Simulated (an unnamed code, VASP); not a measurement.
**Cross-check of Re (Rhenium) between VASP and the unnamed code**

One calculation is typed for both programs; each brings its own data sets. How far apart do they land? The cell is taken from a series of runs on this material, whose earlier steps may have relaxed, scaled, displaced or heated it; both programs get it as it stands.

Calculated with the unnamed code; plane waves, with VASP 6.6.1 beside it; PBEsol.

## (1) The starting structure

It takes space group P6_3/mmc (No. 194, hexagonal). Conventional cell: a = 2.641 Å, b = 2.641 Å, c = 4.555 Å, α = 90.00°, β = 90.00°, γ = 120.00°. Nearest to Re lie 12 Re at 2.64 to 2.74 Å.

As a file:

```xyz
2
Lattice="2.6407 0.0000 0.0000 -1.3204 2.2869 0.0000 0.0000 0.0000 4.5550" Properties=species:S:1:pos:R:3 pbc="T T T"
Re    0.0000    1.5246    1.1388
Re    1.3204    0.7623    3.4163
```

## (2) VASP: zone-centre phonons, PBEsol

Second derivatives magnify differences that forces hide, and they need a tight electronic threshold.

Lines of VASP's logs that name or quote its potential files are left out.

File INCAR:

```
SYSTEM = Re
PREC = Accurate
ENCUT = 600
EDIFF = 1E-08
NELM = 120
ISMEAR = 1
SIGMA = 0.2
LREAL = .FALSE.
ALGO = Normal
GGA = PS
NBANDS = 13
LASPH = .TRUE.
LORBIT = 11
LWAVE = .FALSE.
LCHARG = .FALSE.
ISIF = 2
IBRION = 8
GGA_COMPAT = .FALSE.
KPAR = 2
```

File POSCAR:

```
Re
1.0
    2.6407232955      0.0000000000      0.0000000000
   -1.3203616477      2.2869334583      0.0000000000
    0.0000000000      0.0000000000      4.5550221416
Re
2
Direct
    0.3333333334      0.6666666668      0.2500000000
    0.6666666668      0.3333333334      0.7500000000
```

File KPOINTS:

```
Automatic mesh
0
Gamma
18 18 12
0 0 0
```

Potentials, in the order of the species: Re (PBE family, release 64).

Command:

```console
$ mpirun -np 2 vasp_std
```

Numbers of over 12 decimals in the logs are rounded to 6 here.

The program printed:

```text
[banner, memory and clock lines left out]
running    2 mpi-ranks, on    1 nodes
 distrk:  each k-point on    1 cores,    2 groups
 distr:  one band on    1 cores,    1 groups

 POSCAR found type information on POSCAR Re
 POSCAR found :  1 types and       2 ions
|                                                                             |
|               ----> ADVICE to this user running VASP <----                  |
|                                                                             |
|     You enforced a specific xc type in the INCAR file but a different       |
|     [... a line on the potential file left out ...]
|     I HOPE YOU KNOW WHAT YOU ARE DOING!                                     |
|                                                                             |

 LDA part: xc-table for (Slater+PW92), standard interpolation
 POSCAR, INCAR and KPOINTS ok, starting setup
 FFT: planning ... GRIDC
 FFT: planning ... GRID_SOFT
 FFT: planning ... GRID
 WAVECAR not read
 entering main loop
       N       E                     dE             d eps       ncg     rms          rms(c)
DAV:   1     0.319630636689E+02    0.31963E+02   -0.73994E+03 12778   0.147E+03
DAV:   2    -0.251654230849E+02   -0.57128E+02   -0.48885E+02 11264   0.342E+02
DAV:   3    -0.278230647790E+02   -0.26576E+01   -0.24032E+01 11741   0.933E+01
DAV:   4    -0.278630416205E+02   -0.39977E-01   -0.39596E-01 10585   0.630E+00
DAV:   5    -0.278635743054E+02   -0.53268E-03   -0.53240E-03 11264   0.101E+00    0.506E+01
DAV:   6    -0.268523174998E+02    0.10113E+01   -0.72408E-01 11622   0.237E+01    0.228E+01
DAV:   7    -0.264745596146E+02    0.37776E+00   -0.60195E-01 11850   0.210E+01    0.408E-01
DAV:   8    -0.264649637760E+02    0.95958E-02   -0.67666E-03 10589   0.703E-01    0.173E-01
DAV:   9    -0.264639102128E+02    0.10536E-02   -0.53294E-04 11476   0.234E-01    0.497E-02
DAV:  10    -0.264639189950E+02   -0.87822E-05   -0.72618E-05 11205   0.132E-01    0.199E-02
DAV:  11    -0.264639191936E+02   -0.19857E-06   -0.66677E-07 12221   0.150E-02    0.183E-03
DAV:  12    -0.264639190426E+02    0.15101E-06   -0.17998E-08  7367   0.534E-03    0.600E-04
DAV:  13    -0.264639190842E+02   -0.41648E-07   -0.71497E-09  6388   0.200E-03    0.313E-04
DAV:  14    -0.264639190782E+02    0.60329E-08   -0.36882E-09  5597   0.293E-03
   1 F= -.26463919E+02 E0= -.26463709E+02  d E =-.629285E-03
 Linear response reoptimize wavefunctions to high precision
DAV:   1    -0.264639190646E+02    0.13610E-07   -0.86438E-09  9389   0.172E-03
DAV:   2    -0.264639190646E+02   -0.31378E-10   -0.23896E-10  5407   0.315E-04
 Linear response DOF=           2
 Linear response progress:
  Degree of freedom:   1/  2
       N       E                     dE             d eps       ncg     rms          rms(c)
RMM:   1    -0.736713952997E-01   -0.73671E-01   -0.80197E+00 29929   0.179E+02
RMM:   2    -0.142290432335E+00   -0.68619E-01   -0.69471E-02 66046   0.279E+00    0.133E-01
RMM:   3    -0.141946055470E+00    0.34438E-03   -0.19086E-03 66761   0.381E-01    0.916E-02
RMM:   4    -0.141096892305E+00    0.84916E-03   -0.11421E-03 68315   0.348E-01    0.256E-02
RMM:   5    -0.141141395535E+00   -0.44503E-04   -0.49709E-05 65774   0.816E-02    0.102E-02
RMM:   6    -0.141148801909E+00   -0.74064E-05   -0.74037E-06 68823   0.306E-02    0.232E-03
RMM:   7    -0.141148036704E+00    0.76520E-06   -0.52171E-07 66353   0.691E-03    0.861E-04
RMM:   8    -0.141147880311E+00    0.15639E-06   -0.63701E-08 64009   0.196E-03    0.357E-04
RMM:   9    -0.141147620280E+00    0.26003E-06   -0.39627E-08 70171   0.117E-03    0.626E-05
RMM:  10    -0.141147499653E+00    0.12063E-06   -0.59333E-08 68558   0.677E-04    0.232E-05
RMM:  11    -0.141147543463E+00   -0.43810E-07   -0.63489E-08 69681   0.554E-04    0.678E-06
RMM:  12    -0.141147541505E+00    0.19578E-08   -0.59640E-08 72431   0.546E-04    0.272E-06
 first order change of Fermi-energy  -0.16713E-04
 force on displaced ion       1 direction 1 :  -5.571   0.000   0.000
 Linear response progress:
  Degree of freedom:   2/  2
       N       E                     dE             d eps       ncg     rms          rms(c)
RMM:   1    -0.114895888648E+00   -0.11490E+00   -0.83590E+00 10285   0.183E+02
RMM:   2    -0.189101240790E+00   -0.74205E-01   -0.53244E-02 21013   0.336E+00    0.187E-01
RMM:   3    -0.190387368454E+00   -0.12861E-02   -0.40618E-03 22443   0.722E-01    0.109E-01
RMM:   4    -0.190755378512E+00   -0.36801E-03   -0.72792E-04 24230   0.195E-01    0.543E-02
RMM:   5    -0.190919616262E+00   -0.16424E-03   -0.23927E-04 22212   0.161E-01    0.101E-02
RMM:   6    -0.190956465476E+00   -0.36849E-04   -0.63945E-05 21796   0.449E-02    0.678E-03
RMM:   7    -0.190979706675E+00   -0.23241E-04   -0.10928E-05 21208   0.294E-02    0.301E-03
RMM:   8    -0.190975181489E+00    0.45252E-05    0.17767E-05 24610   0.892E-03    0.179E-03
RMM:   9    -0.190969193381E+00    0.59881E-05    0.83719E-06 20325   0.133E-02    0.453E-04
RMM:  10    -0.190972445409E+00   -0.32520E-05   -0.96310E-06 22905   0.413E-03    0.311E-04
RMM:  11    -0.190971990559E+00    0.45485E-06   -0.33569E-06 22975   0.138E-03    0.221E-04
RMM:  12    -0.190971443053E+00    0.54751E-06   -0.36929E-06 22494   0.111E-03    0.619E-05
RMM:  13    -0.190971817483E+00   -0.37443E-06   -0.53504E-06 23415   0.914E-04    0.677E-06
RMM:  14    -0.190971696242E+00    0.12124E-06   -0.38595E-06 25418   0.626E-04    0.638E-06
[...]
RMM:  20    -0.190971795507E+00    0.21946E-09   -0.44874E-06 21801   0.587E-04    0.203E-07
RMM:  21    -0.190971795426E+00    0.80774E-10   -0.45705E-06 21200   0.587E-04    0.371E-07
RMM:  22    -0.190971794211E+00    0.12148E-08   -0.48319E-06 20504   0.585E-04    0.320E-07
RMM:  23    -0.190971786026E+00    0.81856E-08   -0.53499E-06 20832   0.584E-04    0.347E-07
RMM:  24    -0.190971775649E+00    0.10377E-07   -0.52605E-06 20588   0.584E-04    0.290E-07
RMM:  25    -0.190971776158E+00   -0.50887E-09   -0.50725E-06 20766   0.584E-04    0.283E-07
RMM:  26    -0.190971777292E+00   -0.11343E-08   -0.50852E-06 20804   0.583E-04    0.289E-07
RMM:  27    -0.190971776779E+00    0.51307E-09   -0.50947E-06 21288   0.582E-04    0.280E-07
 first order change of Fermi-energy   0.40640E-04
 force on displaced ion       1 direction 3 :   0.000  -0.000  -5.148
 Linear response finished
```

OUTCAR, selected parts (step 2):

```text
ion  position               nearest neighbor table
   1  0.333  0.667  0.250-   2 2.74   2 2.74   2 2.74   2 2.74   2 2.74   2 2.74
   2  0.667  0.333  0.750-   1 2.74   1 2.74   1 2.74   1 2.74   1 2.74   1 2.74

  LATTYP: Found a hexagonal cell.
 ALAT       =     2.6407232955
 C/A-ratio  =     1.7249145904

 Subroutine GETGRP returns: Found 24 space group operations
 (whereof 12 operations were pure point group operations)

The static configuration has the point symmetry D_3d.
 The point group associated with its full space group is D_6h.

 Found    259 irreducible k-points:

   k-points           NKPTS =    259   k-points in BZ     NKDIM =    259   number of bands    NBANDS=     13

   dimension x,y,z NGX =    24 NGY =   24 NGZ =   36
   dimension x,y,z NGXF=    48 NGYF=   48 NGZF=   72

   ENCUT  =  600.0 eV  44.10 Ry    6.64 a.u.   5.27  5.27  9.10*2*pi/ulx,y,z

   NELECT =      14.0000    total number of electrons

 k-points in reciprocal lattice and weights: Automatic mesh
   0.00000000  0.00000000  0.00000000       0.000
   0.05555556  0.00000000  0.00000000       0.002
   0.11111111  0.00000000  0.00000000       0.002
   0.16666667  0.00000000  0.00000000       0.002
   0.22222222 -0.00000000  0.00000000       0.002
   0.27777778 -0.00000000  0.00000000       0.002
   0.33333333  0.00000000  0.00000000       0.002
   0.38888889 -0.00000000  0.00000000       0.002
   0.44444444 -0.00000000  0.00000000       0.002
[...]
0.33333333  0.27777778  0.50000000       0.003
   0.33333333  0.33333333  0.50000000       0.001

 average (electrostatic) potential at core
       1 -37.9693       2 -37.9693

  Total        7.0713947      7.0713947      0.1542134      0.0000000      0.0000000      0.0000000
  in kB      411.8591744    411.8591744      8.9818498      0.0000000      0.0000000      0.0000000
  external PRESSURE =     277.5667329 kB  Pullay stress =       0.0000000 kB

  energy-cutoff  :      600.00
  volume of cell :       27.51
      direct lattice vectors                 reciprocal lattice vectors
     2.640723295  0.000000000  0.000000000     0.378684129  0.218633384  0.000000000
    -1.320361648  2.286933458  0.000000000     0.000000000  0.437266767  0.000000000
     0.000000000  0.000000000  4.555022142     0.000000000  0.000000000  0.219537901

 POSITION                                       TOTAL-FORCE (eV/Angst)
 -----------------------------------------------------------------------------------
      0.00000      1.52462      1.13876         0.000000     -0.000000      0.000000
      1.32036      0.76231      3.41627        -0.000000      0.000000      0.000000
 -----------------------------------------------------------------------------------
    total drift:                               -0.000000     -0.000000      0.000000

 Eigenvectors and eigenvalues of the dynamical matrix
 ----------------------------------------------------

   1 f  =    3.824287 THz    24.028701 2PiTHz  127.564467 cm-1    15.815971 meV
             X         Y         Z           dx          dy          dz
      0.000000  1.524622  1.138756    -0.341057   -0.619419   -0.000000
      1.320362  0.762311  3.416267     0.341057    0.619419   -0.000000

   2 f  =    3.824287 THz    24.028701 2PiTHz  127.564467 cm-1    15.815971 meV
             X         Y         Z           dx          dy          dz
      0.000000  1.524622  1.138756    -0.619419    0.341057    0.000000
      1.320362  0.762311  3.416267     0.619419   -0.341057    0.000000

   3 f  =    3.676192 THz    23.098198 2PiTHz  122.624577 cm-1    15.203503 meV
             X         Y         Z           dx          dy          dz
      0.000000  1.524622  1.138756    -0.000000   -0.000000    0.707107
      1.320362  0.762311  3.416267     0.000000   -0.000000   -0.707107

   4 f  =    0.000000 THz     0.000000 2PiTHz    0.000001 cm-1     0.000000 meV
             X         Y         Z           dx          dy          dz
      0.000000  1.524622  1.138756     0.683937    0.164639   -0.071585
      1.320362  0.762311  3.416267     0.683937    0.164639   -0.071585

   5 f/i=    0.000000 THz     0.000000 2PiTHz    0.000000 cm-1     0.000000 meV
             X         Y         Z           dx          dy          dz
      0.000000  1.524622  1.138756     0.171709   -0.517598    0.450120
      1.320362  0.762311  3.416267     0.171709   -0.517598    0.450120

   6 f/i=    0.000000 THz     0.000000 2PiTHz    0.000002 cm-1     0.000000 meV
             X         Y         Z           dx          dy          dz
      0.000000  1.524622  1.138756    -0.052404    0.452754    0.540617
      1.320362  0.762311  3.416267    -0.052404    0.452754    0.540617

 ELASTIC MODULI CONTR FROM IONIC RELAXATION (kBar)
 Direction    XX          YY          ZZ          XY          YZ          ZX
 --------------------------------------------------------------------------------
 XX        -101.4880    101.4880      0.0000     -0.0000      0.0000     -0.0000
 YY         101.4880   -101.4880     -0.0000     -0.0000      0.0000      0.0000
 ZZ           0.0000     -0.0000     -0.0000     -0.0000      0.0000      0.0000
 XY          -0.0000     -0.0000     -0.0000   -101.4880      0.0000     -0.0000
 YZ           0.0000      0.0000      0.0000      0.0000      0.0000      0.0000
 ZX          -0.0000      0.0000      0.0000     -0.0000      0.0000     -0.0000
 --------------------------------------------------------------------------------
```

The data set Re keeps the semicore shell frozen, which is cheaper and a little less accurate.

## (3) the unnamed code: zone-centre phonons, PBEsol

The unnamed code runs on its PAW soft_1 files.

The same cell, functional, mesh and smearing now go to the unnamed code, which takes its cutoff from its data sets.

File input.yaml:

```yaml
crystal:
  lattice:
    - [2.6407232955, 0.0, 0.0]
    - [-1.3203616477, 2.2869334583, 0.0]
    - [0.0, 0.0, 4.5550221416]
  atoms:
    - { symbol: Re, position: [0.3333333333, 0.6666666667, 0.25] }
    - { symbol: Re, position: [0.6666666667, 0.3333333333, 0.75] }
kpoints:
  mp_grid: { grid: [18, 18, 12] }
hamiltonian:
  xc: pbesol
  pseudopotentials: { kind: paw, paw: { folder: soft_1 }, xc_functional: pbe }
scf:
  occupations: { method: methfessel_paxton, width: 0.2 }
output:
  eigenvalues: true
phonons:
  method: dfpt
```

Command:

```console
$ dft run input.yaml --threads 4 --pin off --max-ram 10240MiB --backend cpu --events-out ev --progress --plain --runs-dir out
```

The program printed:

```text
zone centre: on kpoints.mp_grid the ground state, and the responses unless they are solved on pairs of k-points, stand on 637 of the mesh's 3888 k-points, reduced under 4 symmetry operations, with k and −k counted as one. Each operation leaves every solved displacement unchanged or reverses it
Engine: dft, x86_64-unknown-linux-gnu
Pseudopotentials: kind: paw
Pseudopotential: Re, paw, valence charge 15, recommended cutoff 420 eV (normal), soft_1/Re.paw
Functional definition: PBEsol
  exchange = pbesol_x
  correlation = pbesol_c
Crystal: 2 atoms, lattice volume = 27.509 Å³
Basis set: ecut = 420 eV, 549 PW (Γ), exchange–correlation on 36×36×64 points (8 copies of the dense FFT grid, shifted against one another)
Bands: 19, of which v1, the nominal top of the filled ones, is band 15 counted from 1 (14 counted from 0)
Symmetry: 24 space group operations
k-points: 637 of 3888 (irreducible under 4 space group operations, time reversal used)
Non-local potential: Re, projectors of the file, l = 0: 3, l = 1: 2, l = 2: 2, l = 3: 1
PAW form: soft (Blöchl's): semilocal exchange-correlation on the pseudo side does not see the compensation charge
PAW frozen core: Re, regenerated for the run's functional, and the local potential with it (the file was generated under x = pbe(κ = 0.804, μ = 0.219515), c = pbe(β = 0.066725))
PAW one-centre angular grid: Re, 590 points (default); XC on 64 Gauss nodes
Initial density: superposition of atomic densities (chi_scale 0.1, normalization cell)
Initial wavefunctions: pseudopotential atomic-orbital guess
Functional: x = pbesol(κ = 0.804, μ = 0.123457), c = pbesol(β = 0.046)
SCF iter   1: F=—  HF=-21476.866208 eV  |F-HF|=—  |Δ(HF+E_count)|=         —  Δρ=6.32e-2  dr2=9.43e-1  ethr=3.10e-3  ⟨swp⟩=4.8  Hψ=48682  notcnv=0
preconditioner: auto → Kerker (q_TF=auto, 2.768 Å⁻¹)  [metal: Δε(μ)=0.006 eV  Ē_g=6.929 eV  σ=0.200 eV  W_gap=0.02  n_scr=10 (ndim 8)  ℏωp=26.5 eV  f_vac=0.000  D(μ)=1.51/eV (n_scr^D=22)]
SCF iter   2: F=—  HF=-21476.598060 eV  |F-HF|=—  |Δ(HF+E_count)|=   2.68e-1  S|Δr|=    0.00e0  Δρ=3.62e-2  dr2=2.96e-1  ethr=3.10e-3  ⟨swp⟩=2.0  Hψ=19458  notcnv=0  defer=13
SCF iter   3: F=—  HF=-21476.483576 eV  |F-HF|=—  |Δ(HF+E_count)|=   1.14e-1  S|Δr|=    0.00e0  Δρ=3.07e-3  dr2=8.97e-4  ethr=9.85e-4  ⟨swp⟩=3.0  Hψ=23746  notcnv=0  defer=13
SCF iter   4: F=—  HF=-21476.483778 eV  |F-HF|=—  |Δ(HF+E_count)|=   2.02e-4  S|Δr|=    0.00e0  Δρ=3.99e-4  dr2=2.88e-5  ethr=2.99e-6  ⟨swp⟩=2.3  Hψ=21464  notcnv=0  defer=13
SCF iter   5: F=—  HF=-21476.483772 eV  |F-HF|=—  |Δ(HF+E_count)|=   6.27e-6  S|Δr|=    0.00e0  Δρ=5.90e-5  dr2=4.25e-7  ethr=9.60e-8  ⟨swp⟩=2.0  Hψ=16463  notcnv=0  defer=13
SCF iter   6: F=—  HF=-21476.483771 eV  |F-HF|=—  |Δ(HF+E_count)|=   1.20e-6  S|Δr|=    0.00e0  Δρ=7.90e-6  dr2=9.00e-9  ethr=1.42e-9  ⟨swp⟩=2.9  Hψ=23570  notcnv=0  defer=13
SCF iter   7: F=—  HF=-21476.483770 eV  |F-HF|=—  |Δ(HF+E_count)|=   2.27e-9  S|Δr|=    0.00e0  Δρ=1.10e-6  dr2=2.63e-10  ethr=3.00e-11  ⟨swp⟩=2.9  Hψ=23738  notcnv=0  defer=13
SCF iter   8: F=-21476.483770 eV  HF=-21476.483770 eV  |F-HF|=7.28e-12  |Δ(HF+E_count)|=  1.02e-10  S|Δr|=    0.00e0  Δρ=1.99e-7  dr2=7.72e-12  ethr=1.00e-12  ⟨swp⟩=6.1  Hψ=55603  notcnv=0
SCF 1 converged in 8 iterations: F = -21476.483770 eV  dr2 = 7.72e-12
  greatest PAW one-centre occupation: 0.999 electrons in one spin orbital (limit 2), on the Re atom at site 1 (counted from 0), in its partial waves of l = 0
DFPT response loops at Γ: preconditioner auto → Kerker (q_TF=auto, 2.768 Å⁻¹) (partly filled bands, converged f_vac=0.000); β = 1.00, the filter's whole step (`scf.mixing.beta` (0.50) is not read by the response loops under this deck's `scf.mixing.preconditioner`; to damp them name `kerker` or `kerker_dos`, under which they read `scf.mixing.beta`, and type it under 1.00, their step now; both keys bind the ground state too); Broyden in place of MSR1
SCF converged after 8 iterations
Stability not checked: this state was not tested for a lower state beside it, because cold or Methfessel-Paxton smearing, or corrected tetrahedra, fill the levels in a way that the test cannot read (fill_not_monotonic; see scf.lower_state_search)
Free energy (F): -21476.483770 eV
Harris-Foulkes:  -21476.483770 eV  (|F-HF|=7.28e-12)
Internal energy: -21476.483149 eV  (E = F + TS)
E sigma→0 (E₀):  -21476.483615 eV
Entropy (-TS):   -0.000622 eV (-0.311 meV/atom)
Fermi energy:    25.911133 eV
--- Per-component energies (eV) ---
  E_band       = -91.358509
  E_kinetic    = 1055.476685
  E_local      = -1439.754693  (includes V_loc(G=0)·N_el)
  E_nonlocal   = 165.860292
  E_hartree    = 510.008349
  E_xc         = -711.755247
  E_vxc        = -584.242818  (∫ρ·V_xc dr)
  E_paw        = -17152.929564  (= ΣΔE_a)
  E_vpaw       = -308.714841  (= ΣTr[D̂ρ^β])
  E_aug_tail   = 0.000118  (compensation charges beyond the density's cutoff)
  E_ewald      = -3903.855742
  E_core_change = 0.466653  (= ΣΔE_core)
  E_smearing   = -0.000622  (= −TS)
  E_closure    = -0.000000  (closes the sum)
  Σ components = -21476.483770   (vs F -21476.483770, Δ=0.00e0)
--- Band table (eV; the first three rows and the last of 637) ---
  k-point 0: bands = [... 11 lower, 24.1514, 24.1514, 24.8852, 24.8852, 25.8524, 26.6670, 26.6670, 29.5653]
  k-point 1: bands = [... 11 lower, 24.1316, 24.1316, 24.8475, 24.8475, 25.6275, 26.7553, 26.7553, 29.5605]
  k-point 2: bands = [... 11 lower, 24.0870, 24.0870, 24.7433, 24.7433, 25.0478, 27.0012, 27.0012, 29.5329]
  k-point 636: bands = [... 11 lower, 22.1903, 23.5734, 23.5734, 25.5390, 25.5390, 30.0521, 30.0521, 33.1455]
--- Phonons (Γ-DFPT): 2 representative perturbations + reference, on 637 of 3888 k-points (Σ response iterations 5) ---
  k mesh reduced under 4 symmetry operations, with k and −k counted as one. Each operation leaves every solved displacement unchanged or reverses it
  ASR residual: 1.741e-4 → 0.000e0 eV/Å²; symmetrization residual: 5.073e-10 eV/Å²
  ASR residual per site (eV/Å²): 1.74e-4 1.74e-4
  Γ frequencies (cm⁻¹): 0.00 0.00 0.00 125.91 128.35 128.35
  non-analytic LO–TO correction: not included (Born effective charges unavailable; polar crystals: no LO–TO splitting at Γ)
```

Elapsed: 64 s, on 4 threads of Intel Xeon at 2.50GHz (Skylake/Cascade Lake), shared host; peak memory 1.2 GiB.

## (4) Differences

Known differences besides the potentials themselves: the data sets hold 30 valence electrons in the unnamed code (on its PAW soft_1 files) and 14 in VASP; the cutoff is 420 eV in the unnamed code and 600 eV in VASP; the unnamed code makes its cores anew for this functional, VASP keeps those of its PBE data sets. Total energies have different zeros and are not compared.

The two programs side by side:

| quantity | unnamed code | VASP | difference |
| --- | --- | --- | --- |
| optical mode 1 (cm⁻¹) | 125.9 | 122.6 | +2.68 % |
| optical mode 2 to 3 (cm⁻¹) | 128.3 | 127.6 | +0.62 % |

Modes are paired by rising frequency, not by their patterns, so a pair may set unlike modes beside each other; they are those without the splitting of longitudinal modes.

## (5) Summary of results

- r.m.s. difference of the optical zone-centre modes, each program's sorted by frequency (zone-centre phonons, PBEsol): 2.0 cm⁻¹
- difference in optical mode 1 (zone-centre phonons, PBEsol): +2.7 %

In words: The r.m.s. difference of the optical zone-centre modes, each program's sorted by frequency is 2.0 cm⁻¹ (zone-centre phonons, PBEsol). The data sets hold unlike numbers of valence electrons (30 in the unnamed code and 14 in VASP), so part of the differences may come from the potentials. Among the rows given in per cent, the largest difference of the zone-centre phonons, PBEsol pair is in optical mode 1, +2.7 %. How closely two codes agree says nothing of how well the functional describes the real material.

[Lines on the potential files, build, host, timing and source positions are cut from VASP's logs without a mark.]

[Logs are printed without paths, hosts, clocks, repeated set-up lines and the standing remarks that a program may print on its own settings, such as how far it seeks lower states.]

[Hosts, paths, dates, database ids (printed as entryN), source tags and the programs' standing remarks are cut or masked in the printed files.]

[VASP runs that did not converge can be left out without a line of their own.]
